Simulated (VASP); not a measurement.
# TiS2: band edges, masses and strain, part 3 of 3

Wanted: where the band edges of TiS2 lie, how heavy the carriers are and how strain moves the gap. The start is a cell from a database of measured crystal structures.

VASP 6.6.1, plane waves and PAW; the level of theory is named at each step.

Still holding for the runs below: This run has no spin polarisation, although Ti can carry a moment.

So far. Step 3 (Bands on a dense mesh): Of the bands kept, 3 cross the Fermi level on this path. Step 5 (Orbitals for bands with HSE06): The run ends at a pressure of 1.01 GPa, with forces up to 0.015 eV/Å.

The database entry behind the starting cell is an old determination (1949), so it need not match the best structure at ambient conditions.

### 6. Bands with HSE06

This step: HSE06, no spin polarisation; plane waves and PAW (Ti_sv, S) (VASP 6.6.1).

A quarter of screened exact exchange corrects much of the semilocal gap error; its cost forces a coarser mesh.

The input, INCAR:

```
SYSTEM = TiS2
PREC = Accurate
ENCUT = 400
EDIFF = 1E-06
NELM = 100
ISMEAR = 0
SIGMA = 0.02
LREAL = .FALSE.
ALGO = Normal
LHFCALC = .TRUE.
AEXX = 0.25
GGA = PE
HFSCREEN = 0.2
LASPH = .TRUE.
NBANDS = 18
PRECFOCK = Fast
LORBIT = 11
LWAVE = .FALSE.
LCHARG = .FALSE.
KPAR = 4
ISIF = 2
```

The input, POSCAR:

```
TiS2
1.0
    3.4120001400      0.0000000000      0.0000000000
   -1.7060000700      2.9548787990      0.0000000000
    0.0000000000      0.0000000000      5.6950000000
Ti S
1 2
Direct
    0.0000000000      0.0000000000      0.0000000000
    0.3333333330      0.6666666670      0.2482062138
    0.6666666670      0.3333333330      0.7517937862
```

The input, KPOINTS:

```
Automatic mesh
0
Gamma
6 6 4
0 0 0
```

The input, KPOINTS_OPT:

```
Line mode
8
Line-mode
Reciprocal
  0.00000000   0.00000000   0.00000000 GAMMA
  0.50000000   0.00000000   0.00000000 M

  0.50000000   0.00000000   0.00000000 M
  0.33333333   0.33333333   0.00000000 K

  0.33333333   0.33333333   0.00000000 K
  0.00000000   0.00000000   0.00000000 GAMMA

  0.00000000   0.00000000   0.00000000 GAMMA
  0.00000000   0.00000000   0.50000000 A

  0.00000000   0.00000000   0.50000000 A
  0.50000000   0.00000000   0.50000000 L

  0.50000000   0.00000000   0.50000000 L
  0.33333333   0.33333333   0.50000000 H

  0.33333333   0.33333333   0.50000000 H
  0.00000000   0.00000000   0.50000000 A

  0.50000000   0.00000000   0.50000000 L
  0.50000000   0.00000000   0.00000000 M

  0.33333333   0.33333333   0.00000000 K
  0.33333333   0.33333333   0.50000000 H
```

PAW data sets: Ti_sv and S (PBE family, release 64).

The WAVECAR or CHGCAR of an earlier step is read.

Command:

```console
$ mpirun -np 4 vasp_std
```

The log of the run:

```text
[banner, memory and clock lines left out]
running    4 mpi-ranks, on    1 nodes
 distrk:  each k-point on    1 cores,    4 groups
 distr:  one band on    1 cores,    1 groups

 POSCAR found type information on POSCAR TiS
 POSCAR found :  2 types and       3 ions
 LDA part: xc-table for (Slater+PW92), standard interpolation
 found WAVECAR, reading the header
 POSCAR, INCAR and KPOINTS ok, starting setup
 FFT: planning ... GRIDC
 FFT: planning ... GRID_SOFT
 FFT: planning ... GRID
 reading WAVECAR
 the WAVECAR file was read successfully
 initial charge from wavefunction
 entering main loop
       N       E                     dE             d eps       ncg     rms          rms(c)
DAV:   1    -0.244384329972E+02   -0.24438E+02   -0.23084E+00   868   0.987E+00    0.325E+00
DAV:   2    -0.242370416079E+02    0.20139E+00   -0.11626E+00   886   0.119E+01    0.181E+00
DAV:   3    -0.242680597060E+02   -0.31018E-01   -0.42893E-02   914   0.251E+00    0.992E-01
DAV:   4    -0.242653240305E+02    0.27357E-02   -0.47479E-02  1102   0.181E+00    0.509E-01
DAV:   5    -0.242645750341E+02    0.74900E-03   -0.82510E-03   894   0.112E+00    0.280E-01
DAV:   6    -0.242649477154E+02   -0.37268E-03   -0.10256E-03  1116   0.219E-01    0.169E-01
DAV:   7    -0.242648820790E+02    0.65636E-04   -0.52092E-04   950   0.267E-01    0.800E-02
DAV:   8    -0.242649003540E+02   -0.18275E-04   -0.19415E-05   990   0.488E-02    0.470E-02
DAV:   9    -0.242649032757E+02   -0.29217E-05   -0.22607E-05  1208   0.382E-02    0.296E-02
DAV:  10    -0.242649049549E+02   -0.16792E-05   -0.52747E-06   938   0.288E-02    0.147E-02
DAV:  11    -0.242649061559E+02   -0.12010E-05   -0.71198E-07   538   0.785E-03    0.819E-03
DAV:  12    -0.242649066941E+02   -0.53819E-06   -0.39504E-07   484   0.743E-03
   1 F= -.24264907E+02 E0= -.24264907E+02  d E =-.400314E-90
 Start KPOINTS_OPT (optional k-point list driver)
k-point batch [1-24\72]
       N       E                     dE             ncg
DAV:   1    -0.209024817860E+04   -0.14947E+05      864
DAV:   2    -0.712954459995E+04   -0.50393E+04      946
DAV:   3    -0.766331255065E+04   -0.53377E+03     1208
DAV:   4    -0.769300094537E+04   -0.29688E+02     1084
DAV:   5    -0.769402181803E+04   -0.10209E+01     1270
DAV:   6    -0.769405228384E+04   -0.30466E-01     1282
DAV:   7    -0.769405287109E+04   -0.58725E-03     1298
DAV:   8    -0.769405288290E+04   -0.11803E-04      994
DAV:   9    -0.769405288320E+04   -0.30339E-06      700
[...]
k-point batch [49-72\72]
       N       E                     dE             ncg
DAV:   1    -0.229204213019E+04   -0.19211E+05      864
DAV:   2    -0.718663553785E+04   -0.48946E+04      888
DAV:   3    -0.771041771988E+04   -0.52378E+03     1140
DAV:   4    -0.774821533298E+04   -0.37798E+02     1160
DAV:   5    -0.774951907055E+04   -0.13037E+01     1262
DAV:   6    -0.774955322780E+04   -0.34157E-01     1242
DAV:   7    -0.774955404841E+04   -0.82061E-03     1278
DAV:   8    -0.774955406641E+04   -0.17999E-04     1064
DAV:   9    -0.774955406681E+04   -0.39355E-06      742
```

It took 13 min on 4 MPI ranks of Intel Xeon Platinum 8559C (Emerald Rapids), shared host; peak memory 1.2 GiB.

Parts of OUTCAR (step 6):

```text
   k-points           NKPTS =     24   k-points in BZ     NKDIM =    144   number of bands    NBANDS=     18

   NELECT =      24.0000    total number of electrons

  exchange ACFDT corr.  =         0.00000000  see jH, gK, PRB 81, 115126

 E-fermi :   5.4192

 k-point     1 :       0.0000    0.0000    0.0000
  band No.  band energies     occupation
    ...
      8       1.7490      2.00000
      9       1.7490      2.00000
     10       4.9775      2.00000
     11       5.1107      2.00000
     12       5.1107      2.00000
     13       6.2695      0.00000
     14       6.2695      0.00000
     15       6.8668      0.00000
     16       9.3405      0.00000
     17       9.3405      0.00000
    ...

  Total       -0.3679814     -0.3679814     -0.2666711      0.0000000      0.0000000      0.0000000
  in kB      -10.2681928    -10.2681928     -7.4412204      0.0000000      0.0000000      0.0000000
  external PRESSURE =      -9.3258687 kB  Pullay stress =       0.0000000 kB

 POSITION                                       TOTAL-FORCE (eV/Angst)
 -----------------------------------------------------------------------------------
      0.00000      0.00000      0.00000         0.000000      0.000000      0.000000
     -0.00000      1.96992      1.41353        -0.000000      0.000000     -0.373685
      1.70600      0.98496      4.28147        -0.000000      0.000000      0.373685
 -----------------------------------------------------------------------------------
    total drift:                               -0.000000     -0.000000      0.000001

  FREE ENERGIE OF THE ION-ELECTRON SYSTEM (eV)
  ---------------------------------------------------
  free  energy   TOTEN  =       -24.2649066941 eV

  energy  without entropy=      -24.2649066941  energy(sigma->0) =      -24.26490669

[... 7 parts as in an earlier step ...]

[... 9 further parts left out ...]
```

The PAW data sets were made with PBE, which is usual practice but a small mismatch for other functionals.

Numbers from this step:

```yaml
electronic_steps: 12
free_energy_toten: -24.26 eV
fermi_energy: 5.419 eV
pressure: -0.9326 GPa
metallic: no
least_gap_on_mesh_and_path: 0.5911 eV
least_direct_gap_on_mesh_and_path: 1.159 eV
valence_top_at_k: 0, 0, 0
conduction_bottom_at_k: 0.5, 0, 0.5
least_direct_gap_at_k: 0, 0, 0
```

The electronic bands at the labelled points (eV, zero at the valence-band top; v1 is the highest filled band, c1 the lowest empty one):

```tsv
point	v4	v3	v2	v1	c1	c2	c3	c4
Γ	-3.36	-0.13	0.00	0.00	1.16	1.16	1.76	4.23
0.57 of the way	-3.83	-3.16	-1.60	-1.28	1.06	2.36	2.66	4.20
M	-3.35	-3.20	-3.06	-1.92	0.84	2.42	2.92	4.47
0.57 of the way	-3.60	-3.38	-3.10	-2.68	1.77	2.47	2.78	3.81
K	-4.73	-3.10	-3.10	-2.80	2.02	2.70	2.70	3.65
0.43 of the way	-4.28	-3.26	-2.68	-1.41	1.56	2.44	2.75	3.40
Γ	-3.36	-0.13	0.00	0.00	1.16	1.16	1.76	4.23
0.57 of the way	-3.33	-1.61	-0.11	-0.11	1.15	1.15	2.23	4.43
A	-3.32	-2.74	-0.18	-0.18	1.14	1.14	2.38	4.55
0.43 of the way	-3.21	-2.72	-1.60	-1.27	1.20	2.26	2.88	3.51
L	-3.38	-3.30	-1.58	-1.56	0.59	2.41	2.88	4.16
0.57 of the way	-3.55	-3.50	-2.69	-2.11	1.48	2.51	2.63	3.86
H	-4.47	-3.51	-2.65	-2.65	2.05	2.39	2.39	4.36
0.57 of the way	-3.32	-2.60	-2.02	-1.54	1.67	1.98	2.98	3.58
A	-3.32	-2.74	-0.18	-0.18	1.14	1.14	2.38	4.55
jump to L	-3.38	-3.30	-1.58	-1.56	0.59	2.41	2.88	4.16
0.43 of the way	-3.37	-3.32	-2.05	-1.71	0.72	2.41	2.89	4.34
M	-3.35	-3.20	-3.06	-1.92	0.84	2.42	2.92	4.47
jump to K	-4.73	-3.10	-3.10	-2.80	2.02	2.70	2.70	3.65
0.57 of the way	-4.70	-3.19	-2.81	-2.81	2.04	2.49	2.49	4.08
H	-4.47	-3.51	-2.65	-2.65	2.05	2.39	2.39	4.36
```

Of the projections kept (Ti, S), the largest for each band there; the rest of the weight can lie on other orbitals:

```tsv
point	v4	v3	v2	v1	c1	c2	c3	c4
Γ	Ti 0.53	S 0.98	S 0.96	S 0.96	Ti 1.00	Ti 1.00	Ti 0.93	Ti 0.61
M	S 0.60	Ti 0.50	S 0.92	S 0.91	Ti 0.86	Ti 1.00	Ti 0.96	Ti 0.84
K	S 0.66	S 0.72	S 0.72	S 0.87	Ti 0.98	Ti 0.88	Ti 0.88	Ti 0.86
Γ	Ti 0.53	S 0.98	S 0.96	S 0.96	Ti 1.00	Ti 1.00	Ti 0.93	Ti 0.61
A	Ti 0.55	S 0.97	S 0.97	S 0.97	Ti 1.00	Ti 1.00	Ti 0.83	Ti 0.60
L	S 0.53	S 0.61	S 0.90	S 0.92	Ti 0.92	Ti 1.00	Ti 0.97	Ti 0.73
```

The electronic bands as a text plot (rows in eV, shown from -6.1 to 3.4 only):

```
    3.2 |                +
    2.8 |    +++++++++++++           +++++++++   ++++++  +++++
    2.4 |   +++++++++ ++ ++++    ++++ +++++++++++      ++++++ +++
    2.0 | ++        ++++  ++++ ++    +         ++++++        ++++
    1.6 |++        +    +++++++              ++    ++++
    1.2 |+++++    +          ++++++++++                ++
    0.8 |     ++++                     +++ ++             +++
    0.4 |                                 +              +
    0.0 |**                  *****
   -0.4 | **                ** *  ***                  **
   -0.8 | ***             ** *      **                 *
   -1.2 |   **              *   *     *              **
   -1.6 |  * *           *           ********      ****  **
   -1.9 |     ****      * ***    *   *      **   ** ***   ***
   -2.3 |         *   **            *         * *      *
   -2.7 |   *  *  ****   ***      **  *      ********   *  ******
   -3.1 |  ***************  **   ************    ***************
   -3.5 |**     ****  *** ** ****   *    **********      ****   *
   -3.9 |  *** *    *   *   *         *       * *   ****
   -4.3 |    ******   ** ***       *** *       *     ****   *   *
   -4.7 |    *     *******       **   *            **     ** ***
   -5.1 |     *      **** **           *************     *     **
   -5.5 |   *      **       *   *       *    **
   -5.9 |***   ****          ***         ****            ****
         Γ      M    K        Γ   A       L    H       A|L M|K  H
```

Force by atom:

```tsv
atom	x (eV/Å)	y (eV/Å)	z (eV/Å)	size
Ti1	0.000	0.000	0.000	0.000
S2	0.000	0.000	-0.374	0.374
S3	0.000	0.000	0.374	0.374
```

At this level the gap is 0.59 eV. The largest force, 0.37 eV/Å, shows that the atoms would still move at this level, mesh and basis.

### 7. Results

```
gap, PBE                               : none
gap with spin-orbit coupling           : none
gap, HSE06 without spin-orbit coupling : 0.591 eV
```

In words: At this level the bands overlap or touch. HSE06, on a coarser mesh, gives 0.59 eV, a gap that the semilocal functional misses. Masses were not obtained, since there is no gap at this level. The strain response was not obtained, since there is no gap at this level.

[Lines on the potential files, build, host, timing and source positions are cut from VASP's logs without a mark.]

[Logs are printed without paths, hosts, clocks, repeated set-up lines and the standing remarks that a program may print on its own settings, such as how far it seeks lower states.]

[Hosts, paths, dates, database ids (printed as entryN), source tags and the programs' standing remarks are cut or masked in the printed files.]

[In band tables of VASP the shares of atoms and orbitals are scaled to a sum of 1 inside the atoms' spheres.]
